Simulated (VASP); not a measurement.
**TiRh: equation of state with LDA**

The system is TiRh.

```
Rh Ti
1.0
     2.88566    0.00000    0.00000
     0.00000    2.88566    0.00000
     0.00000    0.00000    3.38430
Rh Ti
1 1
Direct
  0.00000 0.00000 0.00000
  0.50000 0.50000 0.50000
```

```
Program                : VASP 6.6.1
Task                   : equation of state
Functional             : LDA
Potentials or basis    : VASP PAW LDA potentials, release 64 (Rh_pv, Ti_sv)
Cutoff                 : 520 eV
k mesh                 : 8 × 8 × 8
Occupations            : fermi-dirac, width 0.05 eV
Spin                   : no spin polarisation
Ladder                 : gaps
Further INCAR settings : ALGO = Normal; EDIFF = 1e-07
```

| Property | Result |
| --- | --- |
| Equilibrium volume | 14.10 Å³/atom |
| Bulk modulus at fixed shape and positions | 223 GPa |
| Pressure derivative of the bulk modulus | 4.3 (rough: it moves with the points fitted) |

Energy against volume, from the lowest point:
```csv
volume (Å³/atom),energy (meV/atom)
13.527,17.38
13.809,4.31
14.091,0.00
14.372,3.55
14.654,14.18
```

All runs of the series together: 2.4 min on 1 thread of Intel(R) Xeon(R) Platinum 8488C (Sapphire Rapids), with other jobs on the host.

Caveat: the cell was scaled at fixed shape and fractional positions, which overstates the stiffness of a crystal with free parameters, most of all of layers and chains.
